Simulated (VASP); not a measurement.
# FeB4 (Pnnm) in VASP: single point with PBEsol

Aim: the single point of FeB4 with PBEsol.

All numbers are computed with VASP 6.6.1; they aren't measurements. Logs are shortened: lines on timing, memory, paths and dates and some standing lists are left out, and cuts for length are marked.

## 1. The cell of the first run

Symmetry: Pnnm, No. 58, orthorhombic system. The conventional cell has a = 4.655 Å, b = 5.354 Å, c = 3.099 Å, α = 90.00°, β = 90.00°, γ = 90.00°. Within 2.7 Å of Fe (site symmetry 2/m) lie 12 B at 2.04 to 2.31 Å. B (site symmetry m) has 4 B at 1.73 to 1.94 Å and 3 Fe at 2.04 to 2.18 Å within 2.3 Å. Within 2.3 Å of B (site symmetry m) lie 5 B at 1.73 to 2.07 Å and 1 Fe at 2.12 Å.

## 2. Single point, PBEsol (volume scaled by 1.10, then relaxed in part)

INCAR

```
SYSTEM = FeB4
PREC = Accurate
ENCUT = 520
EDIFF = 1E-6
ISMEAR = 0
SIGMA = 0.1
LREAL = .False.
LASPH = .True.
NELM = 100
ALGO = Normal
ISIF = 2
LWAVE = .False.
LCHARG = .False.
GGA = PS
NBANDS = 31
```

KPOINTS

```
Automatic mesh
0
Gamma
  8 8 12
  0 0 0
```

POSCAR

```
FeB4
1.0
    4.6549182266      0.0000000000      0.0000000000
    0.0000000000      5.3536322022      0.0000000000
    0.0000000000      0.0000000000      3.0988297881
Fe B
2 8
Direct
    0.0000000000      0.0000000000      0.0000000000
    0.5000000000      0.5000000000      0.5000000000
    0.2469254341      0.3153292754      0.0000000000
    0.7530745659      0.6846707246      0.0000000000
    0.7469254341      0.1846707246      0.5000000000
    0.2530745659      0.8153292754      0.5000000000
    0.3356289217      0.1307469871      0.5000000000
    0.6643710783      0.8692530129      0.5000000000
    0.8356289217      0.3692530129      0.0000000000
    0.1643710783      0.6307469871      0.0000000000
```

Potentials or basis: VASP PAW PBE potentials, release 64 (Fe, B).

On the command line:

```bash
cat potpaw_PBE.64/Fe/POTCAR potpaw_PBE.64/B/POTCAR > POTCAR
mpirun -np 1 vasp_std > vasp.out
```

OUTCAR:

```text
SYSTEM = FeB4
   PREC = Accurate
   ENCUT = 520
   EDIFF = 1E-6
   ISMEAR = 0
   LREAL = .False.
   LASPH = .True.
   NELM = 100
   ISIF = 2
   GGA = PS

 ion  position               nearest neighbor table
   1  0.000  0.000  0.000-   3 2.04   4 2.04   9 2.12  10 2.12   5 2.18   6 2.18   5 2.18   6 2.18
                             7 2.31   8 2.31   7 2.31   8 2.31
   2  0.500  0.500  0.500-   5 2.04   6 2.04   7 2.12   8 2.12   3 2.18   4 2.18   3 2.18   4 2.18
                             9 2.31  10 2.31   9 2.31  10 2.31
   3  0.247  0.315  0.000-  10 1.73   7 1.88   7 1.88   9 1.94   1 2.04   2 2.18   2 2.18
   4  0.753  0.685  0.000-   9 1.73   8 1.88   8 1.88  10 1.94   1 2.04   2 2.18   2 2.18
   5  0.747  0.185  0.500-   8 1.73   9 1.88   9 1.88   7 1.94   2 2.04   1 2.18   1 2.18
   6  0.253  0.815  0.500-   7 1.73  10 1.88  10 1.88   8 1.94   2 2.04   1 2.18   1 2.18
   7  0.336  0.131  0.500-   6 1.73   3 1.88   3 1.88   5 1.94   8 2.07   2 2.12   1 2.31   1 2.31

   8  0.664  0.869  0.500-   5 1.73   4 1.88   4 1.88   6 1.94   7 2.07   2 2.12   1 2.31   1 2.31

   9  0.836  0.369  0.000-   4 1.73   5 1.88   5 1.88   3 1.94  10 2.07   1 2.12   2 2.31   2 2.31

  10  0.164  0.631  0.000-   3 1.73   6 1.88   6 1.88   4 1.94   9 2.07   1 2.12   2 2.31   2 2.31

  LATTYP: Found a simple orthorhombic cell.
 ALAT       =     3.0988297881
 B/A-ratio  =     1.5021535692
 C/A-ratio  =     1.7276302889

  Lattice vectors:

 A1 = (   0.0000000000,   0.0000000000,   3.0988297881)
 A2 = (   4.6549182266,   0.0000000000,   0.0000000000)
 A3 = (   0.0000000000,   5.3536322022,   0.0000000000)

Analysis of symmetry for initial positions (statically):
=====================================================================
 Subroutine PRICEL returns:
 Original cell was already a primitive cell.

 Routine SETGRP: Setting up the symmetry group for a
 simple orthorhombic supercell.

 Subroutine GETGRP returns: Found  8 space group operations
 (whereof  4 operations were pure point group operations)
 out of a pool of  8 trial point group operations.

The static configuration has the point symmetry C_2h.
 The point group associated with its full space group is D_2h.

Analysis of symmetry for dynamics (positions and initial velocities):
=====================================================================
 Subroutine PRICEL returns:
 Original cell was already a primitive cell.

 Routine SETGRP: Setting up the symmetry group for a
 simple orthorhombic supercell.

 Subroutine GETGRP returns: Found  8 space group operations
 (whereof  4 operations were pure point group operations)
 out of a pool of  8 trial point group operations.

The dynamic configuration has the point symmetry C_2h.
 The point group associated with its full space group is D_2h.

 Subroutine INISYM returns: Found  8 space group operations
 (whereof  4 operations are pure point group operations),
 and found     1 'primitive' translations

----------------------------------------------------------------------------------------

                                     Primitive cell

  volume of cell :      77.2251

  direct lattice vectors                    reciprocal lattice vectors
     4.654918227  0.000000000  0.000000000     0.214826545  0.000000000  0.000000000
     0.000000000  5.353632202  0.000000000     0.000000000  0.186789074  0.000000000
     0.000000000  0.000000000  3.098829788     0.000000000  0.000000000  0.322702461

  length of vectors
     4.654918227  5.353632202  3.098829788     0.214826545  0.186789074  0.322702461

  position of ions in fractional coordinates (direct lattice)
     0.000000000  0.000000000  0.000000000
     0.500000000  0.500000000  0.500000000
     0.246925434  0.315329275  0.000000000
     0.753074566  0.684670725  0.000000000
     0.746925434  0.184670725  0.500000000
     0.253074566  0.815329275  0.500000000
     0.335628922  0.130746987  0.500000000
     0.664371078  0.869253013  0.500000000
     0.835628922  0.369253013  0.000000000
     0.164371078  0.630746987  0.000000000

  ion indices of the primitive-cell ions
   primitive index   ion index
                 1           1
                 2           2
                 3           3
                 4           4
                 5           5
                 6           6
                 7           7
                 8           8
                 9           9
                10          10

----------------------------------------------------------------------------------------

 KPOINTS: Automatic mesh

Automatic generation of k-mesh.
 Grid dimensions read from file:
 generate k-points for:    8    8   12

 Generating k-lattice:

  Cartesian coordinates                     Fractional coordinates (reciprocal lattice)
     0.026853318  0.000000000  0.000000000     0.125000000  0.000000000  0.000000000
     0.000000000  0.023348634  0.000000000     0.000000000  0.125000000  0.000000000
     0.000000000  0.000000000  0.026891872     0.000000000  0.000000000  0.083333333

  Length of vectors
     0.026853318  0.023348634  0.026891872

  Shift w.r.t. Gamma in fractional coordinates (k-lattice)
     0.000000000  0.000000000  0.000000000

 Subroutine IBZKPT returns following result:
 ===========================================

 Found    175 irreducible k-points:

 Following reciprocal coordinates:
            Coordinates               Weight
  0.000000  0.000000  0.000000      1.000000
  0.125000  0.000000  0.000000      2.000000
  0.250000  0.000000  0.000000      2.000000
  0.375000  0.000000  0.000000      2.000000
  0.500000  0.000000  0.000000      1.000000
  0.000000  0.125000  0.000000      2.000000
[... 16 lines left out ...]
  0.250000  0.500000  0.000000      2.000000
  0.375000  0.500000  0.000000      2.000000
 [... further k-points ...]
   k-points           NKPTS =    175   k-points in BZ     NKDIM =    175   number of bands    NBANDS=     31
   number of dos      NEDOS =    301   number of ions     NIONS =     10
   total plane-waves  NPLWV =  34560
   dimension x,y,z NGX =    36 NGY =   40 NGZ =   24
   dimension x,y,z NGXF=    72 NGYF=   80 NGZF=   48
   ions per type =               2   8
   NGX,Y,Z   is equivalent  to a cutoff of  12.86, 12.42, 12.88 a.u.
   NGXF,Y,Z  is equivalent  to a cutoff of  25.71, 24.84, 25.75 a.u.
 SYSTEM =  FeB4
   PREC   = accura    normal or accurate (medium, high low for compatibility)
   ISTART =      0    job   : 0-new  1-cont  2-samecut
   ICHARG =      2    charge: 1-file 2-atom 10-const
   ISPIN  =      1    spin polarized calculation?
   LNONCOLLINEAR =      F non collinear calculations
   LSORBIT =      F    spin-orbit coupling
   LASPH  =      T    aspherical Exc in radial PAW
   ENCUT  =  520.0 eV  38.22 Ry    6.18 a.u.   8.66  9.95  5.76*2*pi/ulx,y,z
   NELM   =    100;   NELMIN=  2; NELMDL= -5     # of ELM steps
   EDIFF  = 0.1E-05   stopping-criterion for ELM
   LREAL  =      F    real-space projection
   EDIFFG = 0.1E-04   stopping-criterion for IOM
   NSW    =      0    number of steps for IOM
   IBRION =     -1    ionic relax: 0-MD 1-quasi-New 2-CG
   NFREE  =      0    steps in history (QN), initial steepest desc. (CG)
   ISIF   =      2    stress and relaxation
   ISYM   =      2    0-nonsym 1-usesym 2-fastsym
   POTIM  = 0.5000    time-step for ionic-motion
   TEBEG  =    0.0;   TEEND  =   0.0 temperature during run
   PSTRESS=    0.0 pullay stress
   NELECT =      40.0000    total number of electrons
   NUPDOWN=      -1.0000    fix difference up-down
   EMIN   =  10.00;   EMAX   =-10.00  energy-range for DOS
   EFERMI =   0.00;   METHOD = LEGACY
   ISMEAR =     0;   SIGMA  =   0.10  broadening in eV -4-tet -1-fermi 0-gaus
   EFERMI_NEDOS =   21; number of points for ismear=-14 and -15
   IALGO  =     38    algorithm
   IMIX   =      4    mixing-type and parameters
     AMIX     =   0.40;   BMIX     =  1.00
     AMIX_MAG =   1.60;   BMIX_MAG =  1.00
  volume/ion in A,a.u.               =       7.72        52.11
  Fermi-wavevector in a.u.,A,eV,Ry     =   1.314747  2.484511 23.518468  1.728559
  Thomas-Fermi vector in A             =   2.444978
   LORBIT       =      0    0 simple, 1 ext, 2 COOP (PROOUT), +10 PAW based schemes
   GGA     = PS    functional components
   LHFCALC =     F    Hartree Fock is set to
   AEXX    =    0.0000 exact exchange contribution
   IVDW    =     0    specifies the selected vdW correction
   LEPSILON=     F    determine dielectric tensor
   LRPA    =     F    only Hartree local field effects (RPA)
 non-spin polarized calculation
 Gauss-broadening in eV      SIGMA  =   0.10
  energy-cutoff  :      520.00
  volume of cell :       77.23
 maximum number of plane-waves:      2107
 NGX is ok and might be reduce to    36
   NGX = 17   NGY = 19   NGZ = 11

 number of electron      39.9999984 magnetization

 Free energy of the ion-electron system (eV)
  ---------------------------------------------------
  ext. energy  EPLUGINS =         0.00000000
  ---------------------------------------------------
  free energy    TOTEN  =       -75.91536471 eV

  energy without entropy =      -75.89581891  energy(sigma->0) =      -75.90559181

 E-fermi :   7.2773     XC(G=0): -12.4729

 val. band max:        7.2727977247   @ k =   0.2500   0.0000   0.1667
 cond. band min:       7.2814866904   @ k =   0.2500   0.1250   0.0833
 fundamental gap:      0.0086889657
 Fermi energy:         7.2773329851

 k-point     1 :       0.0000    0.0000    0.0000
  band No.  band energies     occupation
      1      -7.7617      2.00000
      2      -4.0536      2.00000
      3      -3.7154      2.00000
      4      -2.3449      2.00000
      5      -1.4013      2.00000
      6      -0.5056      2.00000
[... 23 lines left out ...]
     30      13.2209      0.00000
     31      13.5964      0.00000

 k-point     2 :       0.1250    0.0000    0.0000
  band No.  band energies     occupation
      1      -7.6718      2.00000
      2      -4.1814      2.00000
      3      -3.6496      2.00000
      4      -2.9075      2.00000
      5      -0.8389      2.00000
      6      -0.5039      2.00000
[... 23 lines left out ...]
     30      13.2808      0.00000
     31      13.4064      0.00000

 k-point     3 :       0.2500    0.0000    0.0000
  band No.  band energies     occupation
      1      -7.4037      2.00000
      2      -4.7878      2.00000
      3      -3.4531      2.00000
      4      -3.0646      2.00000
      5      -1.4686      2.00000
      6      -0.5289      2.00000
[... 23 lines left out ...]
     30      12.9969      0.00000
     31      13.3193      0.00000

 k-point     4 :       0.3750    0.0000    0.0000
  band No.  band energies     occupation
      1      -6.9619      2.00000
      2      -5.6085      2.00000
      3      -3.1283      2.00000
      4      -2.7325      2.00000
      5      -2.1059      2.00000
      6      -1.4009      2.00000
[... 23 lines left out ...]
     30      12.5996      0.00000
     31      12.8511      0.00000

 k-point     5 :       0.5000    0.0000    0.0000
  band No.  band energies     occupation
      1      -6.3563      2.00000
      2      -6.3563      2.00000
      3      -2.6853      2.00000
      4      -2.6853      2.00000
      5      -2.1389      2.00000
      6      -2.1389      2.00000
[... 23 lines left out ...]
     30      12.3644      0.00000
     31      12.7192      0.00000
[... 542 lines left out ...]
     30      13.8493      0.00000
     31      13.8719      0.00000

 k-point    22 :       0.1250    0.5000    0.0000
  band No.  band energies     occupation
      1      -6.6063      2.00000
      2      -6.6063      2.00000
      3      -2.6122      2.00000
      4      -2.6122      2.00000
      5      -0.4422      2.00000
      6      -0.4422      2.00000
[... 23 lines left out ...]
     30      13.5711      0.00000
     31      14.0289      0.00000

 k-point    23 :       0.2500    0.5000    0.0000
  band No.  band energies     occupation
      1      -6.3505      2.00000
      2      -6.3505      2.00000
      3      -3.6118      2.00000
      4      -3.6118      2.00000
      5       0.2251      2.00000
      6       0.2251      2.00000
[... 23 lines left out ...]
     30      13.1141      0.00000
     31      14.4881      0.00000

 k-point    24 :       0.3750    0.5000    0.0000
  band No.  band energies     occupation
      1      -5.9401      2.00000
      2      -5.9401      2.00000
      3      -4.4838      2.00000
      4      -4.4838      2.00000
      5       0.5655      2.00000
      6       0.5655      2.00000
[... 23 lines left out ...]
     30      13.1531      0.00000
     31      14.5850      0.00000

 [... further k-points ...]
[... 5 lines left out ...]
  --------------------------------------------------------------------------------------
  -------------------------------------------------------------------------------------
  Total      -10.5154002    -10.3325653    -10.4603478      0.0000000      0.0000000      0.0000000
  in kB     -218.1614832   -214.3682350   -217.0193190      0.0000000      0.0000000      0.0000000
  external PRESSURE =    -216.5163457 kB  Pullay stress =       0.0000000 kB

 VOLUME and BASIS-vectors are now :
 -----------------------------------------------------------------------------
  energy-cutoff  :      520.00
  volume of cell :       77.23
      direct lattice vectors                 reciprocal lattice vectors
     4.654918227  0.000000000  0.000000000     0.214826545  0.000000000  0.000000000
     0.000000000  5.353632202  0.000000000     0.000000000  0.186789074  0.000000000
     0.000000000  0.000000000  3.098829788     0.000000000  0.000000000  0.322702461

 POSITION                                       TOTAL-FORCE (eV/Angst)
 -----------------------------------------------------------------------------------
      0.00000      0.00000      0.00000        -0.000000      0.000000     -0.000000
      2.32746      2.67682      1.54941        -0.000000      0.000000     -0.000000
      1.14942      1.68816      0.00000         0.001849      0.005482     -0.000000
      3.50550      3.66548      0.00000        -0.001849     -0.005482      0.000000
      3.47688      0.98866      1.54941         0.001849     -0.005482      0.000000
      1.17804      4.36497      1.54941        -0.001849      0.005482      0.000000
      1.56233      0.69997      1.54941         0.011916     -0.011318     -0.000000
      3.09259      4.65366      1.54941        -0.011916      0.011318     -0.000000
      3.88978      1.97684      0.00000         0.011916      0.011318     -0.000000
      0.76513      3.37679      0.00000        -0.011916     -0.011318     -0.000000
 -----------------------------------------------------------------------------------
    total drift:                                0.000000      0.000000      0.000000

  FREE ENERGIE OF THE ION-ELECTRON SYSTEM (eV)
  ---------------------------------------------------
  free  energy   TOTEN  =       -75.9153647064 eV

  energy  without entropy=      -75.8958189102  energy(sigma->0) =      -75.90559181
```

Wall time 2.6 min (1 thread of Intel Xeon 6975P-C (Granite Rapids), shared host); peak memory 0.42 GiB.

Results:

| Item | Value |
| --- | --- |
| Free energy | -75.9154 eV |
| Pressure | -21.7 GPa |
| Largest force | 0.016 eV/Å |
| Band gap on the k mesh | zero (band 20 reaches 7.71 eV, above the bottom of band 21 at 6.92 eV) |

Forces in eV/Å, atoms in the order of the input:
```
Fe   0.000  0.000  0.000
Fe   0.000  0.000  0.000
B    0.002  0.005  0.000
B   -0.002 -0.005  0.000
B    0.002 -0.005  0.000
B   -0.002  0.005  0.000
B    0.012 -0.011  0.000
B   -0.012  0.011  0.000
B    0.012  0.011  0.000
B   -0.012 -0.011  0.000
```

Caveat: the PAW data sets were made with another functional, which shifts forces and pressure a little.
